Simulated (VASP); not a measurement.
# Si17PN24 (a cell with a defect) in VASP: single point with PBE

Aim: the single point of Si17PN24 (a cell with a defect) with PBE.

All numbers are computed with VASP 6.6.1; they aren't measurements. Logs are shortened: lines on timing, memory, paths and dates and some standing lists are left out, and cuts for length are marked.

### Step 1. The cell of the first run

The cell holds a defect, 42 atoms: a = 7.663 Å, b = 7.663 Å, c = 8.778 Å, α = 90.00°, β = 90.00°, γ = 120.00°.

### Step 2. Single point, PBE

INCAR

```
ALGO     = Normal         # electronic algorithm
EDIFF    = 1E-6           # SCF threshold, eV
ENCUT    = 520            # plane-wave cutoff, eV
GGA      = PE             # functional
GGA_COMPAT= False        
ISIF     = 2              # what is computed and relaxed
ISMEAR   = -1             # smearing method
LASPH    = True           # aspherical terms in the spheres
LCHARG   = False          # write CHGCAR
LREAL    = Auto         
LWAVE    = False          # write WAVECAR
NBANDS   = 124            # bands
NELECT   = 194.0        
NELM     = 120            # most SCF steps
PREC     = Accurate       # precision mode
SIGMA    = 0.01           # smearing width, eV
```

KPOINTS

```
Automatic mesh
0
Gamma
  2 2 2
  0.5 0.5 0.5
```

POSCAR

```
Si17PN24
1.0
    7.6633883346      0.0000000000      0.0000000000
   -3.8316941673      6.6366889768      0.0000000000
    0.0000000000      0.0000000000      8.7784169932
Si N P
17 24 1
Direct
    0.2312265939      0.8112969483      0.2381260234
    0.4084995850      0.2249938711      0.0833810200
    0.8266634884      0.5906592331      0.0792771862
    0.1770343372      0.3944954717      0.2551690428
    0.5951431209      0.7623468120      0.2511127795
    0.7713877436      0.1727340458      0.0855774163
    0.2258495036      0.8425785536      0.5741734882
    0.8191099327      0.5838615567      0.4124466283
    0.1697875088      0.4270536859      0.5954789104
    0.5595646611      0.7178174879      0.5920145311
    0.7680139059      0.1590812996      0.4220772361
    0.2355577358      0.8311747603      0.9056027450
    0.4108162710      0.2573340298      0.7483183828
    0.8283714315      0.5958150879      0.7484167209
    0.1775110516      0.4066110316      0.9161755701
    0.5990095482      0.7717281544      0.9177749142
    0.7575735245      0.1662176829      0.7479688812
    0.3340304752      0.6548999481      0.2441038009
    0.6690017345      0.3305551945      0.0809645576
    0.9684596680      0.6633176186      0.2465989417
    0.3020562814      0.9640461184      0.0770950960
    0.6742005037      0.6999893407      0.0831226962
    0.3353432737      0.2896508555      0.2509019896
    0.0342274140      0.3263111521      0.0871191509
    0.7033462630      0.0234008432      0.2504214010
    0.3184604075      0.6855118227      0.5747932240
    0.6674414179      0.3208960867      0.4046678316
    0.9647826831      0.6700326580      0.5774026473
    0.3018541603      0.9635895789      0.3973009201
    0.6629660644      0.6881039884      0.4160111668
    0.3807907042      0.4254353207      0.6419493483
    0.0340270501      0.3199408726      0.4239841654
    0.6897882339      0.0138892305      0.5858449711
    0.3369484528      0.6704468432      0.9090770706
    0.6658860712      0.3353375334      0.7457678040
    0.9742061509      0.6673822316      0.9141463868
    0.2887457576      0.9873996118      0.7407912837
    0.6963250254      0.7234218382      0.7576884480
    0.3299943247      0.2983670078      0.9264184089
    0.0181072896      0.3295454852      0.7567098907
    0.6950204874      0.0304776277      0.9194454146
    0.4039756820      0.2153854458      0.4178520590
```

Potentials or basis: VASP PAW PBE potentials, release 64 (Si, N, P).

The run is started by

```
$ cat potpaw_PBE.64/Si/POTCAR potpaw_PBE.64/N/POTCAR potpaw_PBE.64/P/POTCAR > POTCAR
$ mpirun -np 1 vasp_std > vasp.out
```

OUTCAR:

```text
EDIFF = 1E-6
   ENCUT = 520
   GGA = PE
   ISIF = 2
   ISMEAR = -1
   LASPH = True
   LREAL = Auto
   NELECT = 194.0
   NELM = 120
   PREC = Accurate

 ion  position               nearest neighbor table
   1  0.231  0.811  0.238-  29 1.73  18 1.73  21 1.74  20 1.75  12 2.92   7 2.96   5 3.00   4 3.01
                             3 3.03   2 3.07   8 3.14
   2  0.408  0.225  0.083-  39 1.71  23 1.73  19 1.74  21 1.74  42 2.94  13 2.95   6 3.00   3 3.02
                            12 3.05   4 3.07   1 3.07  15 3.11
   3  0.827  0.591  0.079-  19 1.74  20 1.74  22 1.75  36 1.75  14 2.90   8 2.93   6 3.01   2 3.02
                             1 3.03  16 3.07   5 3.08  12 3.12
   4  0.177  0.394  0.255-  18 1.74  24 1.75  23 1.76  32 1.76  15 2.98   9 3.00   1 3.01   5 3.03
                             2 3.07   6 3.08  11 3.09
   5  0.595  0.762  0.251-  30 1.73  25 1.74  18 1.74  22 1.75  16 2.93   1 3.00  10 3.01   8 3.03
                             4 3.03  11 3.04   3 3.08   6 3.09
   6  0.771  0.173  0.086-  41 1.74  19 1.74  24 1.75  25 1.75  11 2.96  17 2.97   2 3.00   3 3.01
                            16 3.05   4 3.08  15 3.09   5 3.09
   7  0.226  0.843  0.574-  26 1.68  37 1.75  29 1.75  28 1.76  42 2.83  12 2.91   1 2.96   9 3.00
                            14 3.07   8 3.08
   8  0.819  0.584  0.412-  30 1.74  28 1.74  27 1.75  20 1.76   3 2.93  14 2.95  42 3.02   5 3.03
                             7 3.08  11 3.08  10 3.09   1 3.14
   9  0.170  0.427  0.595-  31 1.67  26 1.73  40 1.74  32 1.78  10 2.69  15 2.82   7 3.00   4 3.00
                            13 3.05  17 3.07  11 3.11
  10  0.560  0.718  0.592-  26 1.74  38 1.78  30 1.80  33 1.97  31 2.00   9 2.69  16 2.88  14 2.99
                             5 3.01   8 3.09
  11  0.768  0.159  0.422-  33 1.73  25 1.76  27 1.76  32 1.78  17 2.86   6 2.96  42 3.03   5 3.04
                             8 3.08   4 3.09   9 3.11
[... 34 lines left out ...]
  40  0.018  0.330  0.757-   9 1.74  17 1.75  15 1.75
  41  0.695  0.030  0.919-  16 1.74   6 1.74  17 1.75
  42  0.404  0.215  0.418-  29 1.69  23 1.75  27 1.76   7 2.83  13 2.92   2 2.94   8 3.02  11 3.03

  LATTYP: Found a hexagonal cell.
 ALAT       =     7.6633883346
 C/A-ratio  =     1.1455007380

  Lattice vectors:

 A1 = (   7.6633883346,   0.0000000000,   0.0000000000)
 A2 = (  -3.8316941673,   6.6366889768,   0.0000000000)
 A3 = (   0.0000000000,   0.0000000000,   8.7784169932)

Analysis of symmetry for initial positions (statically):
=====================================================================
 Subroutine PRICEL returns:
 Original cell was already a primitive cell.

 Routine SETGRP: Setting up the symmetry group for a
 hexagonal supercell.

 Subroutine GETGRP returns: Found  1 space group operations
 (whereof  1 operations were pure point group operations)
 out of a pool of 24 trial point group operations.

The static configuration has the point symmetry C_1 .

Analysis of symmetry for dynamics (positions and initial velocities):
=====================================================================
 Subroutine PRICEL returns:
 Original cell was already a primitive cell.

 Routine SETGRP: Setting up the symmetry group for a
 hexagonal supercell.

 Subroutine GETGRP returns: Found  1 space group operations
 (whereof  1 operations were pure point group operations)
 out of a pool of 24 trial point group operations.

The dynamic configuration has the point symmetry C_1 .

 Subroutine INISYM returns: Found  1 space group operations
 (whereof  1 operations are pure point group operations),
 and found     1 'primitive' translations

----------------------------------------------------------------------------------------

                                     Primitive cell

  volume of cell :     446.4661

  direct lattice vectors                    reciprocal lattice vectors
     7.663388335  0.000000000  0.000000000     0.130490581  0.075338772  0.000000000
    -3.831694167  6.636688977  0.000000000     0.000000000  0.150677545  0.000000000
     0.000000000  0.000000000  8.778416993     0.000000000  0.000000000  0.113915755

  length of vectors
     7.663388335  7.663388335  8.778416993     0.150677545  0.150677545  0.113915755

  position of ions in fractional coordinates (direct lattice)
     0.231226594  0.811296948  0.238126023
     0.408499585  0.224993871  0.083381020
     0.826663488  0.590659233  0.079277186
     0.177034337  0.394495472  0.255169043
     0.595143121  0.762346812  0.251112779
     0.771387744  0.172734046  0.085577416
[... 34 lines left out ...]
     0.695020487  0.030477628  0.919445415
     0.403975682  0.215385446  0.417852059

  ion indices of the primitive-cell ions
   primitive index   ion index
                 1           1
                 2           2
                 3           3
                 4           4
                 5           5
                 6           6
[... 34 lines left out ...]
                41          41
                42          42

----------------------------------------------------------------------------------------

 KPOINTS: Automatic mesh

Automatic generation of k-mesh.
 Grid dimensions read from file:
 generate k-points for:    2    2    2

 Generating k-lattice:

  Cartesian coordinates                     Fractional coordinates (reciprocal lattice)
     0.065245291  0.037669386  0.000000000     0.500000000 -0.000000000  0.000000000
     0.000000000  0.075338772  0.000000000     0.000000000  0.500000000  0.000000000
     0.000000000  0.000000000  0.056957878     0.000000000  0.000000000  0.500000000

  Length of vectors
     0.075338772  0.075338772  0.056957878

  Shift w.r.t. Gamma in fractional coordinates (k-lattice)
     0.500000000  0.500000000  0.500000000

 Subroutine IBZKPT returns following result:
 ===========================================

 Found     12 irreducible k-points:

 Following reciprocal coordinates:
            Coordinates               Weight
  0.250000  0.250000  0.250000      2.000000
 -0.250000  0.500000  0.250000      2.000000
  0.500000  0.250000  0.250000      2.000000
 -0.250000 -0.250000  0.250000      2.000000
  0.250000  0.500000  0.250000      2.000000
  0.500000 -0.250000  0.250000      2.000000
 -0.250000  0.250000  0.250000      2.000000
 -0.250000  0.000000  0.250000      2.000000
  0.000000 -0.250000  0.250000      2.000000
  0.250000 -0.250000  0.250000      2.000000
  0.250000 -0.000000  0.250000      2.000000
  0.000000  0.250000  0.250000      2.000000
   k-points           NKPTS =     12   k-points in BZ     NKDIM =     12   number of bands    NBANDS=    124
   number of dos      NEDOS =    301   number of ions     NIONS =     42
   total plane-waves  NPLWV = 252000
   dimension x,y,z NGX =    60 NGY =   60 NGZ =   70
   dimension x,y,z NGXF=   120 NGYF=  120 NGZF=  140
   ions per type =              17  24   1
   NGX,Y,Z   is equivalent  to a cutoff of  13.02, 13.02, 13.26 a.u.
   NGXF,Y,Z  is equivalent  to a cutoff of  26.03, 26.03, 26.51 a.u.
 SYSTEM =  unknown system
   PREC   = accura    normal or accurate (medium, high low for compatibility)
   ISTART =      0    job   : 0-new  1-cont  2-samecut
   ICHARG =      2    charge: 1-file 2-atom 10-const
   ISPIN  =      1    spin polarized calculation?
   LNONCOLLINEAR =      F non collinear calculations
   LSORBIT =      F    spin-orbit coupling
   LASPH  =      T    aspherical Exc in radial PAW
   ENCUT  =  520.0 eV  38.22 Ry    6.18 a.u.  14.25 14.25 16.32*2*pi/ulx,y,z
   NELM   =    120;   NELMIN=  2; NELMDL= -5     # of ELM steps
   EDIFF  = 0.1E-05   stopping-criterion for ELM
   LREAL  =      T    real-space projection
   EDIFFG = 0.1E-04   stopping-criterion for IOM
   NSW    =      0    number of steps for IOM
[... 5 lines left out ...]
   TEBEG  =    0.0;   TEEND  =   0.0 temperature during run
   PSTRESS=    0.0 pullay stress
   NELECT =     194.0000    total number of electrons
   NUPDOWN=      -1.0000    fix difference up-down
   EMIN   =  10.00;   EMAX   =-10.00  energy-range for DOS
   EFERMI =   0.00;   METHOD = LEGACY
   ISMEAR =    -1;   SIGMA  =   0.01  broadening in eV -4-tet -1-fermi 0-gaus
   EFERMI_NEDOS =   21; number of points for ismear=-14 and -15
   IALGO  =     38    algorithm
   IMIX   =      4    mixing-type and parameters
     AMIX     =   0.40;   BMIX     =  1.00
     AMIX_MAG =   1.60;   BMIX_MAG =  1.00
  volume/ion in A,a.u.               =      10.63        71.74
  Fermi-wavevector in a.u.,A,eV,Ry     =   1.239974  2.343211 20.919440  1.537535
  Thomas-Fermi vector in A             =   2.374434
   LORBIT       =      0    0 simple, 1 ext, 2 COOP (PROOUT), +10 PAW based schemes
   GGA     = PE    functional components
   LHFCALC =     F    Hartree Fock is set to
   AEXX    =    0.0000 exact exchange contribution
   IVDW    =     0    specifies the selected vdW correction
   LEPSILON=     F    determine dielectric tensor
   LRPA    =     F    only Hartree local field effects (RPA)
 non-spin polarized calculation
  energy-cutoff  :      520.00
  volume of cell :      446.47
 maximum number of plane-waves:     12026
 NGX is ok and might be reduce to    60
   NGX = 29   NGY = 29   NGZ = 33

 number of electron     194.0000006 magnetization

 Free energy of the ion-electron system (eV)
  ---------------------------------------------------
  ext. energy  EPLUGINS =         0.00000000
  ---------------------------------------------------
  free energy    TOTEN  =      -329.93522053 eV

  energy without entropy =     -329.93522053  energy(sigma->0) =     -329.93522053

 E-fermi :   8.1340     XC(G=0): -10.7641

 val. band max:        7.8859955801   @ k =   0.0000  -0.2500   0.2500
 cond. band min:      10.6495211721   @ k =   0.0000  -0.2500   0.2500
 fundamental gap:      2.7635255920
 Fermi energy:         8.1339745979

 k-point     1 :       0.2500    0.2500    0.2500
  band No.  band energies     occupation
      1     -11.2709      2.00000
      2     -10.8722      2.00000
      3     -10.5962      2.00000
      4     -10.4753      2.00000
      5     -10.2121      2.00000
      6      -9.9419      2.00000
[... 1333 lines left out ...]
    108      12.2227      0.00000
    109      12.2534      0.00000
 [bands above 109 left out]

------------------------ aborting loop because EDIFF is reached ----------------------------------------

  FORCE on cell =-STRESS in cart. coord.  units (eV):
  Direction    XX          YY          ZZ          XY          YZ          ZX
  --------------------------------------------------------------------------------------
  -------------------------------------------------------------------------------------
  Total       16.8081128     12.1189505     16.0202012     -5.1102715      8.0224131     -1.7607556
  in kB       60.3171803     43.4897677     57.4896999    -18.3385946     28.7890345     -6.3186041
  external PRESSURE =      53.7655493 kB  Pullay stress =       0.0000000 kB

 VOLUME and BASIS-vectors are now :
 -----------------------------------------------------------------------------
  energy-cutoff  :      520.00
  volume of cell :      446.47
      direct lattice vectors                 reciprocal lattice vectors
     7.663388335  0.000000000  0.000000000     0.130490581  0.075338772  0.000000000
    -3.831694167  6.636688977  0.000000000     0.000000000  0.150677545  0.000000000
     0.000000000  0.000000000  8.778416993     0.000000000  0.000000000  0.113915755

 POSITION                                       TOTAL-FORCE (eV/Angst)
 -----------------------------------------------------------------------------------
     -1.33666      5.38433      2.09037        -0.115333     -0.091455      0.017540
      2.26838      1.49321      0.73195        -0.029753      0.041229      0.002354
      4.07182      3.92002      0.69593         0.005944      0.001666      0.004364
     -0.15490      2.61814      2.23998        -0.017374     -0.000748      0.006593
      1.63973      5.05946      2.20437         0.046848     -0.055154      0.006531
      5.24958      1.14638      0.75123         0.131952      0.107111     -0.011135
[... 34 lines left out ...]
      5.20943      0.20227      8.07128        -0.044412      0.093770      0.042253
      2.27053      1.42945      3.66808         0.035129      0.006866     -0.135296
 -----------------------------------------------------------------------------------
    total drift:                                0.002910      0.002232      0.001022

  FREE ENERGIE OF THE ION-ELECTRON SYSTEM (eV)
  ---------------------------------------------------
  free  energy   TOTEN  =      -329.9352205294 eV

  energy  without entropy=     -329.9352205294  energy(sigma->0) =     -329.93522053
```

It took 50 min on 1 thread of AMD EPYC 7R13, shared host; peak memory 0.79 GiB.

Results:

```
Free energy   : -329.9352 eV
Largest force : 0.184 eV/Å
```

Forces on the atoms (eV/Å):
```
Si  -0.115 -0.091  0.018
Si  -0.030  0.041  0.002
Si   0.006  0.002  0.004
Si  -0.017 -0.001  0.007
Si   0.047 -0.055  0.007
Si   0.132  0.107 -0.011
Si  -0.099 -0.127 -0.022
Si  -0.007 -0.014  0.005
Si  -0.048  0.010 -0.009
Si   0.047 -0.046 -0.004
Si   0.092  0.100  0.001
Si  -0.143 -0.109  0.042
Si   0.000  0.063  0.039
Si  -0.012  0.016 -0.028
Si  -0.006 -0.004  0.003
Si   0.054 -0.033  0.002
Si   0.104  0.086 -0.028
N   -0.045  0.002  0.034
N    0.020 -0.001 -0.015
N    0.080  0.082 -0.023
N    0.014 -0.083 -0.034
N   -0.036  0.008 -0.007
N    0.077 -0.071  0.122
N   -0.083 -0.098 -0.009
N   -0.010  0.094  0.011
N   -0.030 -0.002  0.019
N   -0.055 -0.011  0.003
N    0.088  0.100  0.004
N   -0.002  0.055  0.050
N   -0.038  0.018 -0.020
N    0.045 -0.058  0.028
N   -0.046 -0.099 -0.011
N   -0.037  0.129  0.019
N    0.001 -0.010  0.008
N    0.021  0.003  0.011
N    0.099  0.084  0.010
N   -0.017 -0.053 -0.031
N   -0.037  0.002 -0.003
N    0.032 -0.020 -0.019
N   -0.038 -0.115 -0.079
N   -0.044  0.094  0.042
P    0.035  0.007 -0.135
```

Caveat: the cell carries a net charge on a neutralising background, which shifts energy and pressure; the cell is charged against a uniform background, so pressure and absolute levels hang on convention.
